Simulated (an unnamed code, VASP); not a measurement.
## TaS2 in two plane-wave programs

Wanted: the spread between two codes on one cell, functional and k mesh.

Calculated with the unnamed code; plane waves, with VASP 6.6.1 beside it; single point at PBEsol.

## Step 1: The starting structure

The structure is trigonal, space group P-3m1 (No. 164). The conventional cell has a = 3.366 Å, b = 3.366 Å, c = 5.897 Å, α = 90.00°, β = 90.00°, γ = 120.00°. Nearest to Ta lie 6 S at 2.42 Å. Nearest to S lie 3 Ta at 2.42 Å. Farther neighbours and most contacts between anions are not listed.

As a file:

```cif
data_structure
_symmetry_space_group_name_H-M 'P 1'
_symmetry_Int_Tables_number 1
_cell_length_a 3.3660
_cell_length_b 3.3660
_cell_length_c 5.8975
_cell_angle_alpha 90.000
_cell_angle_beta 90.000
_cell_angle_gamma 120.000
_cell_volume 57.87
loop_
_atom_site_label
_atom_site_type_symbol
_atom_site_fract_x
_atom_site_fract_y
_atom_site_fract_z
_atom_site_occupancy
Ta1 Ta 0.00000 0.00000 0.00000 1
S2 S 0.33333 0.66667 0.24572 1
S3 S 0.66667 0.33333 0.75428 1
```

## Step 2: unnamed code: single point, PBEsol

The unnamed code runs on its default PAW (the set named soft_2) files.

A single point gives forces, pressure and levels at one fixed geometry, so differences don't come from the geometry; what else differs is listed under the comparison.

File input.yaml:

```yaml
crystal:
  lattice:
    - [3.3660002125, 0.0, 0.0]
    - [-1.6830001063, 2.9150416932, 0.0]
    - [0.0, 0.0, 5.8975]
  atoms:
    - { symbol: Ta, position: [0.0, 0.0, 0.0] }
    - { symbol: S, position: [0.3333333333, 0.6666666667, 0.24571788] }
    - { symbol: S, position: [0.6666666667, 0.3333333333, 0.75428212] }
hamiltonian:
  xc: pbesol
  pseudopotentials: { kind: paw }
kpoints:
  mp_grid: { grid: [8, 8, 4] }
scf:
  occupations: { method: gaussian, width: 0.05 }
  n_extra_bands: 4
output:
  forces: true
  stress: true
  eigenvalues: true
```

The run is started by

```bash
dft run input.yaml --threads 2 --pin off --max-ram 4608MiB --backend cpu --events-out ev --progress --plain --runs-dir out
```

Numbers of over 12 decimals in the logs are rounded to 6 here.

The log of the run:

```text
scf.n_extra_bands = 4 over 13 filled bands (N_el = 25.0): the run solves 17 bands
Engine: dft, aarch64-unknown-linux-gnu
Pseudopotentials: kind: paw
Pseudopotential: Ta, paw, valence charge 13, recommended cutoff 420 eV (normal), Ta.paw
Pseudopotential: S, paw, valence charge 6, recommended cutoff 420 eV (normal), S.paw
Functional definition: PBEsol
  exchange = pbesol_x
  correlation = pbesol_c
Crystal: 3 atoms, lattice volume = 57.866 Å³
Basis set: ecut = 420 eV, 1135 PW (Γ), exchange–correlation on 48×48×80 points (8 copies of the dense FFT grid, shifted against one another)
Bands: 17, of which v1, the nominal top of the filled ones, is band 13 counted from 1 (12 counted from 0)
Symmetry: 12 space group operations
Space group: P-3m1 (ITA 164), of the structure as read, at distance tolerance 3.9e-5 Å
k-points: 35 of 256
Non-local potential: Ta, projectors of the file, l = 0: 3, l = 1: 2, l = 2: 2, l = 3: 1
Non-local potential: S, projectors of the file, l = 0: 2, l = 1: 2, l = 2: 2
PAW form: soft (Blöchl's): semilocal exchange-correlation on the pseudo side does not see the compensation charge
PAW frozen core: Ta, regenerated for the run's functional, and the local potential with it (the file was generated under x = pbe(κ = 0.804, μ = 0.219515), c = pbe(β = 0.066725))
PAW frozen core: S, regenerated for the run's functional, and the local potential with it (the file was generated under x = pbe(κ = 0.804, μ = 0.219515), c = pbe(β = 0.066725))
PAW one-centre angular grid: Ta, 590 points (default); XC on 64 Gauss nodes
PAW one-centre angular grid: S, 110 points (default); XC on 64 Gauss nodes
Initial density: superposition of atomic densities (neutral atoms: chi_scale 0, normalization atom), corrected by the library's trained network
Initial wavefunctions: pseudopotential atomic-orbital guess
Functional: x = pbesol(κ = 0.804, μ = 0.123457), c = pbesol(β = 0.046)
SCF iter   1: F=—  HF=-11579.478331 eV  |F-HF|=—  |Δ(HF+E_count)|=         —  Δρ=6.82e-3  dr2=5.04e-2  ethr=1.77e-3  ⟨swp⟩=5.9  Hψ=3419  notcnv=0
preconditioner: auto → LDOS  [metal: Δε(μ)=0.004 eV  Ē_g=8.898 eV  σ=0.050 eV  W_gap=0.04  n_scr=10 (ndim 8)  ℏωp=20.1 eV  f_vac=0.016  D(μ)=4.24/eV (n_scr^D=36)  β→1.0]
SCF iter   2: F=—  HF=-11579.469680 eV  |F-HF|=—  |Δ(HF+E_count)|=   8.65e-3  Δρ=3.46e-3  dr2=1.21e-2  ethr=2.01e-4  ⟨swp⟩=2.8  Hψ=1265  notcnv=0  defer=7
SCF iter   3: F=—  HF=-11579.468607 eV  |F-HF|=—  |Δ(HF+E_count)|=   1.07e-3  Δρ=2.10e-3  dr2=3.74e-3  ethr=4.84e-5  ⟨swp⟩=2.0  Hψ=817  notcnv=0  defer=7
SCF iter   4: F=—  HF=-11579.467768 eV  |F-HF|=—  |Δ(HF+E_count)|=   8.40e-4  Δρ=6.88e-4  dr2=5.90e-4  ethr=1.50e-5  ⟨swp⟩=2.0  Hψ=881  notcnv=0  defer=7
SCF iter   5: F=—  HF=-11579.467681 eV  |F-HF|=—  |Δ(HF+E_count)|=   8.68e-5  Δρ=1.58e-4  dr2=1.61e-5  ethr=2.36e-6  ⟨swp⟩=2.0  Hψ=742  notcnv=0  defer=7
SCF iter   6: F=—  HF=-11579.467685 eV  |F-HF|=—  |Δ(HF+E_count)|=   4.70e-6  Δρ=2.06e-5  dr2=2.42e-7  ethr=6.43e-8  ⟨swp⟩=2.3  Hψ=912  notcnv=0  defer=7
SCF iter   7: F=-11579.467686 eV  HF=-11579.467686 eV  |F-HF|=3.66e-9  |Δ(HF+E_count)|=   1.15e-7  Δρ=3.57e-6  dr2=9.98e-9  ethr=4.00e-10  ⟨swp⟩=7.6  Hψ=2959  notcnv=0
SCF 1 converged in 7 iterations: F = -11579.467686 eV  dr2 = 9.98e-9
  greatest PAW one-centre occupation: 1.000 electrons in one spin orbital (limit 2), on the Ta atom at site 0 (counted from 0), in its partial waves of l = 0
SCF converged after 7 iterations
Free energy (F): -11579.467686 eV
Harris-Foulkes:  -11579.467686 eV  (|F-HF|=3.66e-9)
Internal energy: -11579.462470 eV  (E = F + TS)
E sigma→0 (E₀):  -11579.465078 eV
Entropy (-TS):   -0.005215 eV (-1.738 meV/atom)
Fermi energy:    10.360997 eV
--- Per-component energies (eV) ---
  E_band       = -194.030651
  E_kinetic    = 582.877404
  E_local      = -1459.408600  (includes V_loc(G=0)·N_el)
  E_nonlocal   = 74.636094
  E_hartree    = 556.929455
  E_xc         = -410.659094
  E_vxc        = -380.384401  (∫ρ·V_xc dr)
  E_paw        = -9441.211898  (= ΣΔE_a)
  E_vpaw       = -125.606824  (= ΣTr[D̂ρ^β])
  E_aug_tail   = 0.000125  (compensation charges beyond the density's cutoff)
  E_ewald      = -1482.963502
  E_core_change = 0.337545  (= ΣΔE_core)
  E_smearing   = -0.005215  (= −TS)
  E_closure    = -0.000000  (closes the sum)
  Σ components = -11579.467686   (vs F -11579.467686, Δ=0.00e0)
--- Forces (eV/Å), atoms counted from 1 ---
  atom   1  Ta     0.00000000    -0.00000000     0.00000000
  atom   2  S     -0.00000000    -0.00000000     1.10782900
  atom   3  S     -0.00000000     0.00000000    -1.10782900
  max |Σ_I F_I| component: 2.31e-18 eV/Å
--- Stress (GPa, compression-positive) ---
        2.392396       0.000000       0.000000
        0.000000       2.392396      -0.000000
        0.000000      -0.000000       8.330068
  P = ⅓ Tr σ = 4.3716 GPa (43.716 kbar)
--- Band table (eV; the first three rows and the last of 35) ---
  k-point 0: bands = [... 9 lower, 8.9669, 9.5124, 9.5124, 10.3089, 10.3089, 10.6740, 14.4926, 14.4926]
  k-point 1: bands = [... 9 lower, 7.8723, 9.4514, 9.4514, 10.2957, 10.2957, 11.2782, 14.6779, 14.6779]
  k-point 2: bands = [... 9 lower, 6.8478, 9.3925, 9.3925, 10.2822, 10.2822, 11.5898, 14.8760, 14.8760]
  k-point 34: bands = [... 9 lower, 6.3877, 6.6947, 7.2334, 10.9011, 12.1483, 12.1845, 14.6189, 16.0191]
```

The job ended after 2 s (2 threads of Arm Neoverse N1, shared host; peak memory 0.31 GiB; 3.4 s of CPU time).

The column dr2 measures how far the density is from self-consistency, as an energy; F and HF (Harris–Foulkes) agree once it is small.

The run ends at a pressure of 4.37 GPa, with forces up to 1.1 eV/Å.

## Step 3: VASP: single point, PBEsol

The same cell, functional, mesh and smearing now go to VASP, with its own data sets and cutoff.

Lines of VASP's logs that name or quote its potential files are left out.

File INCAR:

```
SYSTEM = TaS2
PREC = Accurate
ENCUT = 400
EDIFF = 1E-05
NELM = 100
ISMEAR = 0
SIGMA = 0.05
LREAL = .FALSE.
ALGO = Normal
GGA = PS
NBANDS = 17
LASPH = .TRUE.
LORBIT = 11
LWAVE = .FALSE.
LCHARG = .FALSE.
KPAR = 4
```

File POSCAR:

```
TaS2
1.0
    3.3660002125      0.0000000000      0.0000000000
   -1.6830001063      2.9150416932      0.0000000000
    0.0000000000      0.0000000000      5.8975000000
Ta S
1 2
Direct
    0.0000000000      0.0000000000      0.0000000000
    0.3333333333      0.6666666667      0.2457178800
    0.6666666667      0.3333333333      0.7542821200
```

File KPOINTS:

```
Automatic mesh
0
Gamma
8 8 4
0 0 0
```

The projector-augmented-wave data sets are Ta_pv and S (PBE family, release 64).

The run is started by

```bash
mpirun -np 4 vasp_std
```

The log of the run:

```text
[banner, memory and clock lines left out]
running    4 mpi-ranks, on    1 nodes
 distrk:  each k-point on    1 cores,    4 groups
 distr:  one band on    1 cores,    1 groups

 POSCAR found type information on POSCAR TaS
 POSCAR found :  2 types and       3 ions
|                                                                             |
|               ----> ADVICE to this user running VASP <----                  |
|                                                                             |
|     You enforced a specific xc type in the INCAR file but a different       |
|     [... a line on the potential file left out ...]
|     I HOPE YOU KNOW WHAT YOU ARE DOING!                                     |
|                                                                             |

 LDA part: xc-table for (Slater+PW92), standard interpolation
 POSCAR, INCAR and KPOINTS ok, starting setup
 FFT: planning ... GRIDC
 FFT: planning ... GRID_SOFT
 FFT: planning ... GRID
 WAVECAR not read
 entering main loop
       N       E                     dE             d eps       ncg     rms          rms(c)
DAV:   1     0.126787156780E+03    0.12679E+03   -0.10090E+04  1198   0.991E+02
DAV:   2    -0.206595552502E+02   -0.14745E+03   -0.14493E+03  1599   0.266E+02
DAV:   3    -0.258754805209E+02   -0.52159E+01   -0.51739E+01  1530   0.500E+01
DAV:   4    -0.259298085012E+02   -0.54328E-01   -0.54304E-01  1646   0.564E+00
DAV:   5    -0.259308171251E+02   -0.10086E-02   -0.10085E-02  1614   0.716E-01    0.210E+01
DAV:   6    -0.245960794323E+02    0.13347E+01   -0.53536E+00  1407   0.147E+01    0.108E+01
DAV:   7    -0.244795767284E+02    0.11650E+00   -0.64559E-01  1395   0.478E+00    0.428E+00
DAV:   8    -0.244677004373E+02    0.11876E-01   -0.12207E-01  1607   0.224E+00    0.974E-01
DAV:   9    -0.244648746135E+02    0.28258E-02   -0.76342E-03  1476   0.625E-01    0.372E-01
DAV:  10    -0.244646984907E+02    0.17612E-03   -0.25677E-03  1482   0.312E-01    0.735E-02
DAV:  11    -0.244647161751E+02   -0.17684E-04   -0.20825E-04  1351   0.871E-02    0.306E-02
DAV:  12    -0.244647298075E+02   -0.13632E-04   -0.30037E-05  1398   0.405E-02    0.112E-02
DAV:  13    -0.244647296760E+02    0.13153E-06   -0.89736E-06   714   0.212E-02
   1 F= -.24464730E+02 E0= -.24462112E+02  d E =-.523447E-02
```

OUTCAR, selected parts (step 3):

```text
ion  position               nearest neighbor table
   1  0.000  0.000  0.000-   2 2.42   3 2.42   3 2.42   2 2.42   3 2.42   2 2.42
   2  0.333  0.667  0.246-   1 2.42   1 2.42   1 2.42
   3  0.667  0.333  0.754-   1 2.42   1 2.42   1 2.42

  LATTYP: Found a hexagonal cell.
 ALAT       =     3.3660002125
 C/A-ratio  =     1.7520795091

 Subroutine GETGRP returns: Found 12 space group operations
 (whereof 12 operations were pure point group operations)

The static configuration has the point symmetry D_3d.

 Found     35 irreducible k-points:

   k-points           NKPTS =     35   k-points in BZ     NKDIM =     35   number of bands    NBANDS=     17

   dimension x,y,z NGX =    24 NGY =   24 NGZ =   40
   dimension x,y,z NGXF=    48 NGYF=   48 NGZF=   80

   ENCUT  =  400.0 eV  29.40 Ry    5.42 a.u.   5.49  5.49  9.62*2*pi/ulx,y,z

   NELECT =      23.0000    total number of electrons

 k-points in reciprocal lattice and weights: Automatic mesh
   0.00000000  0.00000000  0.00000000       0.004
   0.12500000  0.00000000  0.00000000       0.023
   0.25000000  0.00000000  0.00000000       0.023
   0.37500000  0.00000000  0.00000000       0.023
   0.50000000  0.00000000  0.00000000       0.012
   0.12500000  0.12500000  0.00000000       0.023
   0.25000000  0.12500000  0.00000000       0.047
   0.37500000  0.12500000  0.00000000       0.047
   0.25000000  0.25000000  0.00000000       0.023
[...]
0.25000000  0.25000000  0.50000000       0.023
   0.37500000  0.25000000  0.50000000       0.023

 average (electrostatic) potential at core
       1 -37.8833       2 -86.5212       3 -86.5212

 E-fermi :   5.4253

 k-point     1 :       0.0000    0.0000    0.0000
  band No.  band energies     occupation
    ...
      9       4.0324      2.00000
     10       4.5829      2.00000
     11       4.5829      2.00000
     12       5.3774      1.82413
     13       5.3774      1.82413
     14       5.7376      0.00000
     15       9.5702      0.00000
     16       9.5702      0.00000
     17      10.5147      0.00000

 k-point     2 :       0.1250    0.0000    0.0000
  band No.  band energies     occupation
    ...
      8       1.1837      2.00000
      9       3.0819      2.00000
     10       3.8150      2.00000
     11       4.1666      2.00000
     12       5.3896      1.68733
     13       6.2000      0.00000
     14       6.2540      0.00000
     15       9.1158      0.00000
     16       9.5356      0.00000
     17      11.5996      0.00000

 k-point     3 :       0.2500    0.0000    0.0000
  band No.  band energies     occupation
    ...
      8       1.0839      2.00000
      9       1.3798      2.00000
     10       3.1682      2.00000
     11       3.6325      2.00000
     12       4.9810      2.00000
     13       6.9743      0.00000
     14       7.0272      0.00000
     15       9.6809      0.00000
     16       9.8257      0.00000
     17      12.3499      0.00000

  Total        0.9053072      0.9053072      3.0900565     -0.0000000     -0.0000000      0.0000000
  in kB       25.0656927     25.0656927     85.5559345     -0.0000000     -0.0000000      0.0000000
  external PRESSURE =      45.2291066 kB  Pullay stress =       0.0000000 kB

  energy-cutoff  :      400.00
  volume of cell :       57.87
      direct lattice vectors                 reciprocal lattice vectors
     3.366000212  0.000000000  0.000000000     0.297088514  0.171524133  0.000000000
    -1.683000106  2.915041693  0.000000000     0.000000000  0.343048267  0.000000000
     0.000000000  0.000000000  5.897500000     0.000000000  0.000000000  0.169563374

 POSITION                                       TOTAL-FORCE (eV/Angst)
 -----------------------------------------------------------------------------------
      0.00000      0.00000      0.00000        -0.000000      0.000000      0.000000
     -0.00000      1.94336      1.44912         0.000000     -0.000000      1.135117
      1.68300      0.97168      4.44838        -0.000000      0.000000     -1.135117
 -----------------------------------------------------------------------------------
    total drift:                                0.000000     -0.000000      0.000000

  FREE ENERGIE OF THE ION-ELECTRON SYSTEM (eV)
  ---------------------------------------------------
  free  energy   TOTEN  =       -24.4647296760 eV

  energy  without entropy=      -24.4594952101  energy(sigma->0) =      -24.46211244

 total charge
# of ion       s       p       d       tot
------------------------------------------
    1        0.318   6.237   2.343   8.899
    2        1.346   2.389   0.000   3.735
    3        1.346   2.389   0.000   3.735
--------------------------------------------------
tot          3.010  11.015   2.343  16.368

[... 3 further parts left out ...]
```

This run has no spin polarisation. Its electron count is odd, so without a moment it is a metal by construction. The k-mesh is coarse for a metal. The PAW data sets were made with PBE, which is usual practice but a small mismatch for other functionals.

## Step 4: Side by side

Known differences besides the PAW data sets themselves: the data sets hold 25 valence electrons in the unnamed code (default PAW (the set named soft_2) files) and 23 in VASP; the cutoff is 420 eV in the unnamed code and 400 eV in VASP; the unnamed code makes its cores anew for this functional, VASP keeps those of its PBE data sets. Total energies have different zeros and are not compared.

Compared:

| quantity | unnamed code | VASP | difference |
| --- | --- | --- | --- |
| pressure (GPa) | 4.37 | 4.52 | -0.15 |

Forces (eV/Å; atoms numbered as in POSCAR):

| atom | unnamed code x, y, z | VASP x, y, z |
| --- | --- | --- |
| Ta1 | 0.000, 0.000, 0.000 | 0.000, 0.000, 0.000 |
| S2 | 0.000, 0.000, 1.108 | 0.000, 0.000, 1.135 |
| S3 | 0.000, 0.000, -1.108 | 0.000, 0.000, -1.135 |

The forces differ by 13 meV/Å r.m.s., which is 2.4 % of the r.m.s. force of 0.54 eV/Å (both taken over all components).

## Step 5: Results

| Quantity | Value |
| --- | --- |
| r.m.s. force difference (single point, PBEsol) | 2.4 % of the r.m.s. force |

**Reading.** The r.m.s. force difference is 2.4 % of the r.m.s. force (single point, PBEsol), within the 3 % picked in this series as the mark of a large difference. How closely two codes agree says nothing of how well the functional describes the real material.

[Lines on the potential files, build, host, timing and source positions are cut from VASP's logs without a mark.]

[Logs are printed without paths, hosts, clocks, repeated set-up lines and the standing remarks that a program may print on its own settings, such as how far it seeks lower states.]

[Hosts, paths, dates, database ids (printed as entryN), source tags and the programs' standing remarks are cut or masked in the printed files.]
